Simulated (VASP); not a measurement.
# VASP on Cs3Ba: levels and jobs varied

Several runs on Cs3Ba, each with its own level, job or cell. The steps: relaxation of the start cell, reference run, relaxing cell and atoms (RPBE, cell strained) and a single point (BLYP + D3 + SOC, through ASE), changed input. The cell is invented: it takes the structure of a Materials Project entry for K3Ba (space group 221 there), with some of its atoms replaced by other elements, volume scaled by an estimate. It may not be a known or stable phase.

Main program and level: VASP 6.6.1; PBE; plane waves and PAW (Ba_sv, Cs_sv), in the first sound run; inputs show where later runs differ.

### 1. Starting point

Before any relaxation, the start is as follows. It takes space group Pm-3m (No. 221, cubic). Conventional cell: a = 7.387 Å, b = 7.387 Å, c = 7.387 Å, α = 90.00°, β = 90.00°, γ = 90.00°. It derives from K3Ba. it takes the structure of a Materials Project entry for K3Ba (space group 221 there), with some of its atoms replaced by other elements, volume scaled by an estimate. Farther neighbours are not listed.

### 2. Relaxation of the start cell

Properties are meant for the cell that this level of theory prefers, so cell and atoms are relaxed first (ISIF = 3) until forces and stress are small; EDIFFG sets the threshold. PBE, the usual starting point, adds the gradient of the density.

The input, INCAR:

```
SYSTEM = Cs3Ba
PREC = Accurate
ENCUT = 400
EDIFF = 1E-06
NELM = 100
ISMEAR = -1
SIGMA = 0.05
LREAL = .FALSE.
ALGO = Normal
GGA = PE
LORBIT = 11
LWAVE = .FALSE.
LCHARG = .FALSE.
KPAR = 2
IBRION = 2
NSW = 60
ISIF = 3
EDIFFG = -0.01
```

The input, POSCAR:

```
Cs3Ba
1.0
    7.3871610000      0.0000000000      0.0000000000
    0.0000000000      7.3871610000      0.0000000000
    0.0000000000      0.0000000000      7.3871610000
Ba Cs
1 3
Direct
    0.0000000000      0.0000000000      0.0000000000
    0.0000000000      0.5000000000      0.5000000000
    0.5000000000      0.0000000000      0.5000000000
    0.5000000000      0.5000000000      0.0000000000
```

The input, KPOINTS:

```
Automatic mesh
0
Gamma
3 3 3
0 0 0
```

Potentials, in the order of the species: Ba_sv and Cs_sv (PBE family, release 64).

Launch:

```console
$ mpirun -np 2 vasp_std
```

What it wrote:

```text
[banner, memory and clock lines left out]
running    2 mpi-ranks, on    1 nodes
 distrk:  each k-point on    1 cores,    2 groups
 distr:  one band on    1 cores,    1 groups

 POSCAR found type information on POSCAR BaCs
 POSCAR found :  2 types and       4 ions
 LDA part: xc-table for (Slater+PW92), standard interpolation
 POSCAR, INCAR and KPOINTS ok, starting setup
 FFT: planning ... GRIDC
 FFT: planning ... GRID_SOFT
 FFT: planning ... GRID
 WAVECAR not read
 entering main loop
       N       E                     dE             d eps       ncg     rms          rms(c)
DAV:   1     0.286563880780E+03    0.28656E+03   -0.11083E+04   176   0.101E+03
DAV:   2     0.354944975312E+02   -0.25107E+03   -0.24902E+03   252   0.205E+02
DAV:   3    -0.249167876778E+01   -0.37986E+02   -0.37864E+02   218   0.872E+01
DAV:   4    -0.380669017416E+01   -0.13150E+01   -0.13114E+01   244   0.174E+01
DAV:   5    -0.383189500341E+01   -0.25205E-01   -0.25190E-01   256   0.212E+00    0.943E-01
DAV:   6    -0.381721351730E+01    0.14681E-01   -0.51830E-02   250   0.623E-01    0.535E-01
DAV:   7    -0.381697436378E+01    0.23915E-03   -0.60978E-02   224   0.641E-01    0.151E-01
DAV:   8    -0.381778151089E+01   -0.80715E-03   -0.40729E-03   218   0.272E-01    0.281E-02
DAV:   9    -0.381785572832E+01   -0.74217E-04   -0.29793E-04   256   0.570E-02    0.273E-02
DAV:  10    -0.381785884435E+01   -0.31160E-05   -0.79917E-05   218   0.338E-02    0.289E-03
DAV:  11    -0.381785962925E+01   -0.78490E-06   -0.38272E-06   186   0.752E-03
   1 F= -.38178596E+01 E0= -.37787712E+01  d E =-.381786E+01
 curvature:   0.00 expect dE= 0.000E+00 dE for cont linesearch  0.000E+00
 trial: gam= 0.00000 g(F)=  0.000E+00 g(S)=  0.375E-04 ort = 0.000E+00 (trialstep = 0.100E+01)
 search vector abs. value=  0.375E-04
 reached required accuracy - stopping structural energy minimisation
```

It took 9.2 s on 2 MPI ranks of Intel Xeon 6975P-C (Granite Rapids), shared host; peak memory 0.6 GiB; 17 s of CPU time.

The logs omit lines about the potential files and the build; timing stands in the text.

OUTCAR, selected parts (step 2):

```text
ion  position               nearest neighbor table
   1  0.000  0.000  0.000-
   2  0.000  0.500  0.500-
   3  0.500  0.000  0.500-
   4  0.500  0.500  0.000-

  LATTYP: Found a simple cubic cell.
 ALAT       =     7.3871610000

 Subroutine GETGRP returns: Found 48 space group operations
 (whereof 48 operations were pure point group operations)

The static configuration has the point symmetry O_h .

 Found      4 irreducible k-points:

   k-points           NKPTS =      4   k-points in BZ     NKDIM =      4   number of bands    NBANDS=     22

   dimension x,y,z NGX =    48 NGY =   48 NGZ =   48
   dimension x,y,z NGXF=    96 NGYF=   96 NGZF=   96

   ENCUT  =  400.0 eV  29.40 Ry    5.42 a.u.  12.05 12.05 12.05*2*pi/ulx,y,z

   NELECT =      37.0000    total number of electrons

 k-points in reciprocal lattice and weights: Automatic mesh
   0.00000000  0.00000000  0.00000000       0.037
   0.33333333  0.00000000  0.00000000       0.222
   0.33333333  0.33333333  0.00000000       0.444
   0.33333333  0.33333333  0.33333333       0.296

 average (electrostatic) potential at core
       1 -41.8379       2 -52.6657       3 -52.6657       4 -52.6657

 E-fermi :   0.5587

 k-point     1 :       0.0000    0.0000    0.0000
  band No.  band energies     occupation
    ...
     15      -9.6755      2.00000
     16      -9.6755      2.00000
     17      -1.3403      2.00000
     18       0.5515      1.07167
     19       0.5515      1.07167
     20       0.7490      0.04349
     21       1.1611      0.00001
     22       1.1611      0.00001

 k-point     2 :       0.3333    0.0000    0.0000
  band No.  band energies     occupation
    ...
     14      -9.7115      2.00000
     15      -9.6853      2.00000
     16      -9.6853      2.00000
     17      -0.9379      2.00000
     18       0.1269      1.99964
     19       0.8080      0.01355
     20       1.0726      0.00007
     21       1.2852      0.00000
     22       1.2924      0.00000

 k-point     3 :       0.3333    0.3333    0.0000
  band No.  band energies     occupation
    ...
     15      -9.6962      2.00000
     16      -9.6731      2.00000
     17      -0.5799      2.00000
     18       0.3754      1.95008
     19       0.4956      1.55817
     20       1.0369      0.00014
     21       1.1657      0.00001
     22       1.3697      0.00000

  Total        0.0322095      0.0322095      0.0322095     -0.0000000     -0.0000000     -0.0000000
  in kB        0.1280154      0.1280154      0.1280154     -0.0000000     -0.0000000     -0.0000000
  external PRESSURE =       0.1280154 kB  Pullay stress =       0.0000000 kB

  energy-cutoff  :      400.00
  volume of cell :      403.12
      direct lattice vectors                 reciprocal lattice vectors
     7.387161000  0.000000000  0.000000000     0.135370002  0.000000000  0.000000000
     0.000000000  7.387161000  0.000000000     0.000000000  0.135370002  0.000000000
     0.000000000  0.000000000  7.387161000     0.000000000  0.000000000  0.135370002

 POSITION                                       TOTAL-FORCE (eV/Angst)
 -----------------------------------------------------------------------------------
      0.00000      0.00000      0.00000         0.000000      0.000000      0.000000
      0.00000      3.69358      3.69358         0.000000      0.000000      0.000000
      3.69358      0.00000      3.69358         0.000000      0.000000      0.000000
      3.69358      3.69358      0.00000         0.000000      0.000000      0.000000
 -----------------------------------------------------------------------------------
    total drift:                                0.000000     -0.000000     -0.000000

  FREE ENERGIE OF THE ION-ELECTRON SYSTEM (eV)
  ---------------------------------------------------
  free  energy   TOTEN  =        -3.8178596293 eV

  energy  without entropy=       -3.7396826805  energy(sigma->0) =       -3.77877115

 reached required accuracy - stopping structural energy minimisation

 total charge
# of ion       s       p       d       tot
------------------------------------------
    1        2.088   5.573   0.126   7.787
    2        1.863   4.678   0.015   6.557
    3        1.863   4.678   0.015   6.557
    4        1.863   4.678   0.015   6.557
--------------------------------------------------
tot          7.677  19.608   0.172  27.457

[... 1 further part left out ...]
```

This run has no spin polarisation. Its electron count is odd, so without a moment it is a metal by construction. The k-mesh is coarse for a metal. Harder data sets than Ba_sv exist (the GW ones), and pressures, volumes and forces can shift noticeably with them. The run keeps the 48 symmetry operations of its start, so it cannot find a distortion of lower symmetry.

Little changed from the start: no atom moved by 0.005 Å and no cell edge by 0.1 %.

This step gave:

```
electrons                       : 37
bands                           : 22
irreducible k-points            : 4
symmetry operations             : 48
free energy (TOTEN)             : -3.818 eV
energy at zero smearing         : -3.779 eV
Fermi energy                    : 0.5587 eV
pressure                        : 0.01280 GPa
metallic                        : yes
SCF cycles over all ionic steps : 11
```

It ends with forces that vanish by symmetry and a pressure of 0.01 GPa.

### 3. Reference run

A single point gives energy, forces and stress at these settings.

Changes to INCAR since step 2:

```diff
@@ -14,5 +14,2 @@
 KPAR = 2
-IBRION = 2
-NSW = 60
-ISIF = 3
-EDIFFG = -0.01
+ISIF = 2
```

POSCAR is that of step 2.

KPOINTS is that of step 2.

Launch:

```console
$ mpirun -np 2 vasp_std
```

What it wrote:

```text
[... set-up lines as in an earlier step ...]
 entering main loop
       N       E                     dE             d eps       ncg     rms          rms(c)
[... 11 cycles as in an earlier step ...]
   1 F= -.38178596E+01 E0= -.37787712E+01  d E =-.781769E-01
```

It took 9.8 s on 2 MPI ranks; peak memory 0.6 GiB; 18 s of CPU time.

From OUTCAR (step 3):

```text
The static configuration has the point symmetry O_h .

 Found      4 irreducible k-points:

   NELECT =      37.0000    total number of electrons

 E-fermi :   0.5587

[... 18 parts as in an earlier step ...]
```

Numbers from this step:

```yaml
scf_cycles: 11
```

The pressure is 0.01 GPa and the largest force 0.000 eV/Å.

[end of part 1 of 3]

[Lines on the potential files, build, host, timing and source positions are cut from VASP's logs without a mark.]

[Logs are printed without paths, hosts, clocks, repeated set-up lines and the standing remarks that a program may print on its own settings, such as how far it seeks lower states.]

[Hosts, paths, dates, database ids (printed as entryN), source tags and the programs' standing remarks are cut or masked in the printed files.]

[A measured line is paired with the nearest computed mode of its activity, which favours agreement.]

[In band tables of VASP the shares of atoms and orbitals are scaled to a sum of 1 inside the atoms' spheres.]
